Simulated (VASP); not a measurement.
# Which magnetic order does CrB2 take?

Wanted: the lowest of several collinear orders of CrB2. The start is a cell from a database of measured crystal structures.

Method: PBEsol, spin-polarised, from parallel moments; plane waves and PAW (Cr_pv, B), in the first sound run; inputs show where later runs differ, in VASP 6.6.1.

Most raw output is cut from this account.

### Step 1. Set-up

Symmetry: P6/mmm, No. 191, hexagonal system. The conventional cell has a = 2.970 Å, b = 2.970 Å, c = 3.070 Å, α = 90.00°, β = 90.00°, γ = 120.00°. Nearest to Cr lie 12 B at 2.30 Å. B has 3 B at 1.71 Å and 6 Cr at 2.30 Å nearest. Farther neighbours are not listed.

As a file:

```xyz
3
Lattice="2.9700 0.0000 0.0000 -1.4850 2.5721 0.0000 0.0000 0.0000 3.0700" Properties=species:S:1:pos:R:3 pbc="T T T"
Cr    0.0000    0.0000    0.0000
B     0.0000    1.7147    1.5350
B     1.4850    0.8574    1.5350
```

### Step 2. Magnetic order, 3 atoms, start order ferro

Each run starts from other signs of the moments at the same geometry and cutoff; gentle mixing helps it keep them. Any wave vector in a name is a fraction of the reciprocal vectors of the first cell as typed.

Input file INCAR:

```
SYSTEM = CrB2
PREC = Accurate
ENCUT = 390
EDIFF = 1E-06
NELM = 150
ISMEAR = -1
SIGMA = 0.05
LREAL = .FALSE.
ALGO = Normal
GGA = PS
NBANDS = 16
ISPIN = 2
MAGMOM = 2.5 0 0
LMAXMIX = 4
LORBIT = 11
LWAVE = .FALSE.
LCHARG = .TRUE.
KPAR = 4
AMIX = 0.2
BMIX = 1E-04
AMIX_MAG = 0.8
BMIX_MAG = 1E-04
```

Input file POSCAR:

```
CrB2
1.0
    2.9700000000      0.0000000000      0.0000000000
   -1.4850000000      2.5720954492      0.0000000000
    0.0000000000      0.0000000000      3.0700000000
Cr B
1 2
Direct
    0.0000000000      0.0000000000      0.0000000000
    0.3333333333      0.6666666667      0.5000000000
    0.6666666667      0.3333333333      0.5000000000
```

Input file KPOINTS:

```
Automatic mesh
0
Gamma
14 14 12
0 0 0
```

PAW data sets: Cr_pv and B (PBE family, release 64).

The run is started by

```
$ mpirun -np 4 vasp_std
```

It took 25 s on 4 MPI ranks of Intel Xeon Platinum 8488C (Sapphire Rapids), shared host; peak memory 0.69 GiB; 94 s of CPU time.

The cell holds one magnetic atom, so no antiferromagnetic order fits into it. LASPH is off, so gradient terms of the non-spherical density inside the spheres are left out; for open d or f shells this can shift gaps and moments. The PAW data sets were made with PBE, which is usual practice but a small mismatch for other functionals.

Numbers from this step:

```
electronic cycles                                 : 15
electrons                                         : 18
free energy (TOTEN)                               : -25.39 eV
energy at zero smearing                           : -25.38 eV
Fermi energy                                      : 10.26 eV
moment of the cell, from the last line of the log : 1.109 μB
metallic                                          : yes
```

Spin moment in the PAW sphere by atom:

```tsv
atom	spin moment in the PAW sphere (μB)
Cr1	1.12
B2	-0.02
B3	-0.02
```

Spin density in the ab plane at fractional z = 0.500, with atoms of B within 0.2 Å of it.

Ten even steps from '_' (-5.56 × 1e-3 e/Å³) to '@' (7.90 × 1e-3 e/Å³):
```
%%**==::..__________..::==**%%
++==::..____________..::==++**
--::..______________..::--====
....________________....::::::
__________..__________........
______________________________
______________________________
______________________________
______________________________
__........__________..________
..::::::....________________..
--====--::..______________..::
++**++==::..____________..::==
%%%%**==::..__________..::==**
@@%%++--..____________..--++%%
```
Columns run along a (3.0 Å), rows up along b (3.0 Å). Atoms in or near the plane, at fractional coordinates: B at (0.33, 0.67), B at (0.67, 0.33).

Valence density in the ab plane at fractional z = 0.500, with atoms of B within 0.2 Å of it. It is the smooth field of the valence electrons, not physical close to the nuclei.

Ten even steps from '_' (0.20 e/Å³) to '@' (0.86 e/Å³):
```
____..::==##@@@@@@##==::..____
__..::==**%%@@@@%%**==::..____
..::==**##%%##%%##**==::......
--==**####====####**==--::::::
++##%%%%==..==%%%%##++========
##@@@@##====##@@@@####******##
@@@@@@%%##%%@@@@@@@@%%####%%@@
@@@@%%####%%@@@@@@@@%%##%%@@@@
####******####@@@@##====##@@@@
++========++##%%%%==..==%%%%##
--::::::--==**####====####**==
........::==**##%%##%%##**==::
______..::==**%%@@@@%%**==::..
______..::==##@@@@@@##==::..__
______..--++##@@@@##++--..____
```
Columns run along a (3.0 Å), rows up along b (3.0 Å). Atoms in or near the plane, at fractional coordinates: B at (0.33, 0.67), B at (0.67, 0.33).

The largest moment at the end is 1.12 μB, and the moments of the cell sum to 1.11 μB.

### Step 3. Magnetic order, 6 atoms, start order antiferro q=(0,1/2,0)

This step: PBEsol, spin-polarised, from moments of both signs; plane waves and PAW (Cr_pv, B) (VASP 6.6.1).

System of this step: CrB2. Symmetry: P6/mmm, No. 191, hexagonal system. The conventional cell has a = 2.970 Å, b = 2.970 Å, c = 3.070 Å, α = 90.00°, β = 90.00°, γ = 120.00°. Nearest to Cr lie 12 B at 2.30 Å. Nearest to B lie 3 B at 1.71 Å and 6 Cr at 2.30 Å. Farther neighbours are not listed.

INCAR, as its differences from that of step 2:

```diff
@@ -10,5 +10,5 @@
 GGA = PS
-NBANDS = 16
+NBANDS = 27
 ISPIN = 2
-MAGMOM = 2.5 0 0
+MAGMOM = 2.5 -2.5 0 0 0 0
 LMAXMIX = 4
```

Input file POSCAR:

```
CrB2
1.0
    2.9700000000      0.0000000000      0.0000000000
   -2.9700000000      5.1441908984      0.0000000000
    0.0000000000      0.0000000000      3.0700000000
Cr B
2 4
Direct
    0.0000000000      0.0000000000      0.0000000000
    0.0000000000      0.5000000000      0.0000000000
    0.3333333333      0.3333333334      0.5000000000
    0.3333333333      0.8333333333      0.5000000000
    0.6666666667      0.1666666666      0.5000000000
    0.6666666667      0.6666666666      0.5000000000
```

Input file KPOINTS:

```
Automatic mesh
0
Gamma
14 7 12
0 0 0
```

The run is started by

```
$ mpirun -np 4 vasp_std
```

The job ended after 2.2 min (4 MPI ranks; peak memory 1.4 GiB).

The magnetic state follows from one typed start and may not be the lowest.

Numbers from this step:

```yaml
electronic_cycles: 16
electrons: 36
free_energy_toten: -50.8598 eV
energy_at_zero_smearing: -50.8464 eV
fermi_energy: 10.30 eV
```

Spin moment in the PAW sphere by atom:

```tsv
atom	spin moment in the PAW sphere (μB)
Cr1	1.26
Cr2	-1.26
B3	0.01
B4	-0.01
B5	-0.01
B6	0.01
```

Spin density in the ab plane at fractional z = 0.500, with atoms of B within 0.2 Å of it.

Ten even steps from '_' (-1.96 × 1e-2 e/Å³) to '@' (1.96 × 1e-2 e/Å³):
```
##**++==--::::::::::--==++**##
++====--::::::::::::--====++++
----::::::------::::::----====
::::....::----::....::::::::::
......::--==--::..............
::::--==++++==--::::..______..
--==**##%%##**==--::..____..::
**##%%@@@@%%##**++--::..::--++
##%%@@@@@@%%####**++====++**##
%%%%%%%%%%%%%%%%##**++**##%%%%
############%%%%##****##%%%%##
**++++****######******######**
======++++**############**++++
::::--==++**##########**++==--
::::--++++**########**++++--::
::--==++**##########**++==--::
==++++**############**++++====
****######******######****++++
####%%%%##****##%%%%##########
%%%%%%##**++**##%%%%%%%%%%%%%%
####**++====++**####%%@@@@@@%%
**++--::..::--++**##%%@@@@%%##
--::..____..::--==**##%%##**==
::..______..::::--==++++==--::
................::--==--::....
::::::::::::....::----::....::
--====----::::::------::::::--
++++++====--::::::::::::--====
####**++==--::::::::::--==++**
####**====--::::::::--====**##
```
Columns run along a (3.0 Å), rows up along b (5.9 Å). Atoms in or near the plane, at fractional coordinates: B at (0.33, 0.33), B at (0.33, 0.83), B at (0.67, 0.17), B at (0.67, 0.67).

Valence density in the ab plane at fractional z = 0.500, with atoms of B within 0.2 Å of it. It is the smooth field of the valence electrons, not physical close to the nuclei.

Ten even steps from '0' (0.20 e/Å³) to '9' (0.86 e/Å³):
```
001247999742100
012468998642100
124678787642111
346774477643222
578841488754444
799744799776667
999878999987789
998778999987899
776667799744799
544445788414887
322234677447764
111124678787642
000124689986421
000124799974210
000135799753100
001247999742100
012468998642100
124678787642111
346774477643222
578841488754444
799744799776667
999878999987789
998778999987899
776667799744799
544445788414887
322234677447764
111124678787642
000124689986421
000124799974210
000135799753100
```
Columns run along a (3.0 Å), rows up along b (5.9 Å). Atoms in or near the plane, at fractional coordinates: B at (0.33, 0.33), B at (0.33, 0.83), B at (0.67, 0.17), B at (0.67, 0.67).

The largest moment at the end is 1.26 μB, and the moments of the cell sum to 0.00 μB.

### Step 4. Magnetic order, 6 atoms, start order antiferro q=(0,1/2,1/2)

INCAR, as its differences from that of step 3:

```diff
@@ -16,3 +16,3 @@
 LWAVE = .FALSE.
-LCHARG = .TRUE.
+LCHARG = .FALSE.
 KPAR = 4
```

Input file POSCAR:

```
CrB2
1.0
    2.9700000000      0.0000000000      0.0000000000
   -2.9700000000      5.1441908984      0.0000000000
   -1.4850000000      2.5720954492      3.0700000000
Cr B
2 4
Direct
    0.0000000000      0.0000000000      0.0000000000
    0.0000000000      0.5000000000      0.0000000000
    0.3333333333      0.0833333333      0.5000000000
    0.3333333333      0.5833333333      0.5000000000
    0.6666666667      0.9166666666      0.5000000000
    0.6666666667      0.4166666666      0.5000000000
```

Input file KPOINTS:

```
Automatic mesh
0
Gamma
14 14 14
0 0 0
```

The run is started by

```
$ mpirun -np 4 vasp_std
```

It took 5.2 min on 4 MPI ranks; peak memory 2.3 GiB.

Spin moment in the PAW sphere by atom:

```tsv
atom	spin moment in the PAW sphere (μB)
Cr1	1.29
Cr2	-1.29
B3	0.00
B4	0.00
B5	0.00
B6	0.00
```

The largest moment at the end is 1.29 μB, and the moments of the cell sum to 0.00 μB.

### Step 5. Magnetic order, 6 atoms, start order antiferro q=(0,0,1/2)

INCAR is that of step 4.

Input file POSCAR:

```
CrB2
1.0
    2.9700000000      0.0000000000      0.0000000000
   -1.4850000000      2.5720954492      0.0000000000
    0.0000000000      0.0000000000      6.1400000000
Cr B
2 4
Direct
    0.0000000000      0.0000000000      0.0000000000
    0.0000000000      0.0000000000      0.5000000000
    0.3333333333      0.6666666667      0.2500000000
    0.3333333333      0.6666666667      0.7500000000
    0.6666666667      0.3333333333      0.2500000000
    0.6666666667      0.3333333333      0.7500000000
```

Input file KPOINTS:

```
Automatic mesh
0
Gamma
14 14 6
0 0 0
```

The run is started by

```
$ mpirun -np 4 vasp_std
```

Wall time 54 s (4 MPI ranks); peak memory 0.94 GiB; 3.5 min of CPU time.

The largest moment at the end is 1.24 μB, and the moments of the cell sum to 0.00 μB.

### Step 6. Spin-orbit coupling

This step: PBEsol, spin-orbit coupling, spin-polarised from an antiferromagnetic start; plane waves and PAW (Cr_pv, B) (VASP 6.6.1).

SAXIS turns the moments; symmetry is off, so that every direction uses the same k-points.

Input file INCAR:

```
SYSTEM = CrB2
PREC = Accurate
ENCUT = 390
EDIFF = 1E-07
NELM = 150
ISMEAR = -1
SIGMA = 0.05
LREAL = .FALSE.
ALGO = Normal
GGA = PS
LNONCOLLINEAR = .TRUE.
MAGMOM = 0 0 1.26 0 0 -1.26 0 0 0.011 0 0 -0.011 0 0 -0.011 0 0 0.011
NBANDS = 48
GGA_COMPAT = .FALSE.
LASPH = .TRUE.
LSORBIT = .TRUE.
LORBMOM = .TRUE.
ISYM = -1
LMAXMIX = 4
LORBIT = 11
LWAVE = .FALSE.
LCHARG = .FALSE.
KPAR = 4
AMIX = 0.2
BMIX = 1E-04
AMIX_MAG = 0.8
BMIX_MAG = 1E-04
SAXIS = 0 0 1
ISIF = 0
```

Input file POSCAR:

```
CrB2
1.0
    2.9700000000      0.0000000000      0.0000000000
   -2.9700000000      5.1441908984      0.0000000000
    0.0000000000      0.0000000000      3.0700000000
Cr B
2 4
Direct
    0.0000000000      0.0000000000      0.0000000000
    0.0000000000      0.5000000000      0.0000000000
    0.3333333333      0.3333333334      0.5000000000
    0.3333333333      0.8333333333      0.5000000000
    0.6666666667      0.1666666666      0.5000000000
    0.6666666667      0.6666666666      0.5000000000
```

Input file KPOINTS:

```
Automatic mesh
0
Gamma
10 5 9
0 0 0
```

The run is started by

```
$ mpirun -np 4 vasp_ncl
```

The job ended after 24 min (4 MPI ranks; peak memory 3.8 GiB).

LASPH is switched on together with spin-orbit coupling, so the change from the scalar run holds both.

Numbers from this step:

```yaml
electronic_cycles: 41
free_energy_toten: -50.9011 eV
energy_at_zero_smearing: -50.8876 eV
fermi_energy: 10.31 eV
```

Orbital moment by atom:

```tsv
atom	x (μB)	y (μB)	z (μB)	size
Cr1	0.0000	0.0000	-0.0080	0.0080
Cr2	0.0000	0.0000	0.0080	0.0080
B3	0.0000	0.0000	0.0000	0.0000
B4	0.0000	0.0000	0.0000	0.0000
B5	0.0000	0.0000	0.0000	0.0000
B6	0.0000	0.0000	0.0000	0.0000
```

On-site spin-orbit energy by atom:

```tsv
atom	on-site spin-orbit energy (eV)
Cr1	-0.0211
Cr2	-0.0211
B3	0.0000
B4	0.0000
B5	0.0000
B6	0.0000
```

Spin moments are printed in the frame of SAXIS, so no table in Cartesian axes is made from them.

Energy at zero smearing: -50.88757 eV.

### Step 7. Spin-orbit coupling

INCAR, as its differences from that of step 6:

```diff
@@ -27,3 +27,3 @@
 BMIX_MAG = 1E-04
-SAXIS = 0 0 1
+SAXIS = -1 0 0
 ISIF = 0
```

POSCAR is that of step 6.

KPOINTS is that of step 6.

The run is started by

```
$ mpirun -np 4 vasp_ncl
```

It took 19 min on 4 MPI ranks; peak memory 3.7 GiB.

The run was stopped at its time limit, and its numbers are not used.

### Step 8. Summary

This step: collinear magnetic orders, PBEsol; plane waves and PAW (VASP 6.6.1).

This step runs nothing: it gathers the runs above.

Numbers from this step:

* mean moment in the lowest run: 1.26 μB

Orders, by row:

```tsv
order	signs	energy above the lowest (meV/magnetic atom)	total moment (μB)	mean moment on carriers (μB)	gap on the mesh (eV)	signs at the end, of the atoms given a moment
ferro	+	38.47	1.11	1.121	0	+
antiferro q=(0,1/2,0)	+-	0	0	1.26	0	+-
antiferro q=(0,1/2,1/2)	+-	49.2	0	1.294	0	+-
antiferro q=(0,0,1/2)	+-	65.15	0	1.242	0	+-
```

### Step 9. What came out

| Item | Value |
| --- | --- |
| lowest order | antiferro q=(0,1/2,0) |
| mean moment in the lowest run | 1.26 μB |

The lowest run started as antiferro q=(0,1/2,0) and holds 1.26 μB on average over the atoms that were given a moment; the next state, from ferro, lies 38.5 meV a magnetic atom higher. It ends with the signs +- and a net moment of 0.00 μB a cell: opposed moments that cancel. The cell was not relaxed for each state; their pressures run from -12.0 to -10.9 GPa, which can move the order. Only these collinear orders were tried, and their comparison leaves spin-orbit coupling out.

[Lines on the potential files, build, host, timing and source positions are cut from VASP's logs without a mark.]

[Logs are printed without paths, hosts, clocks, repeated set-up lines and the standing remarks that a program may print on its own settings, such as how far it seeks lower states.]

[Hosts, paths, dates, database ids (printed as entryN), source tags and the programs' standing remarks are cut or masked in the printed files.]

[Runs that stopped without an error message from VASP are left out.]

[In band tables of VASP the shares of atoms and orbitals are scaled to a sum of 1 inside the atoms' spheres.]
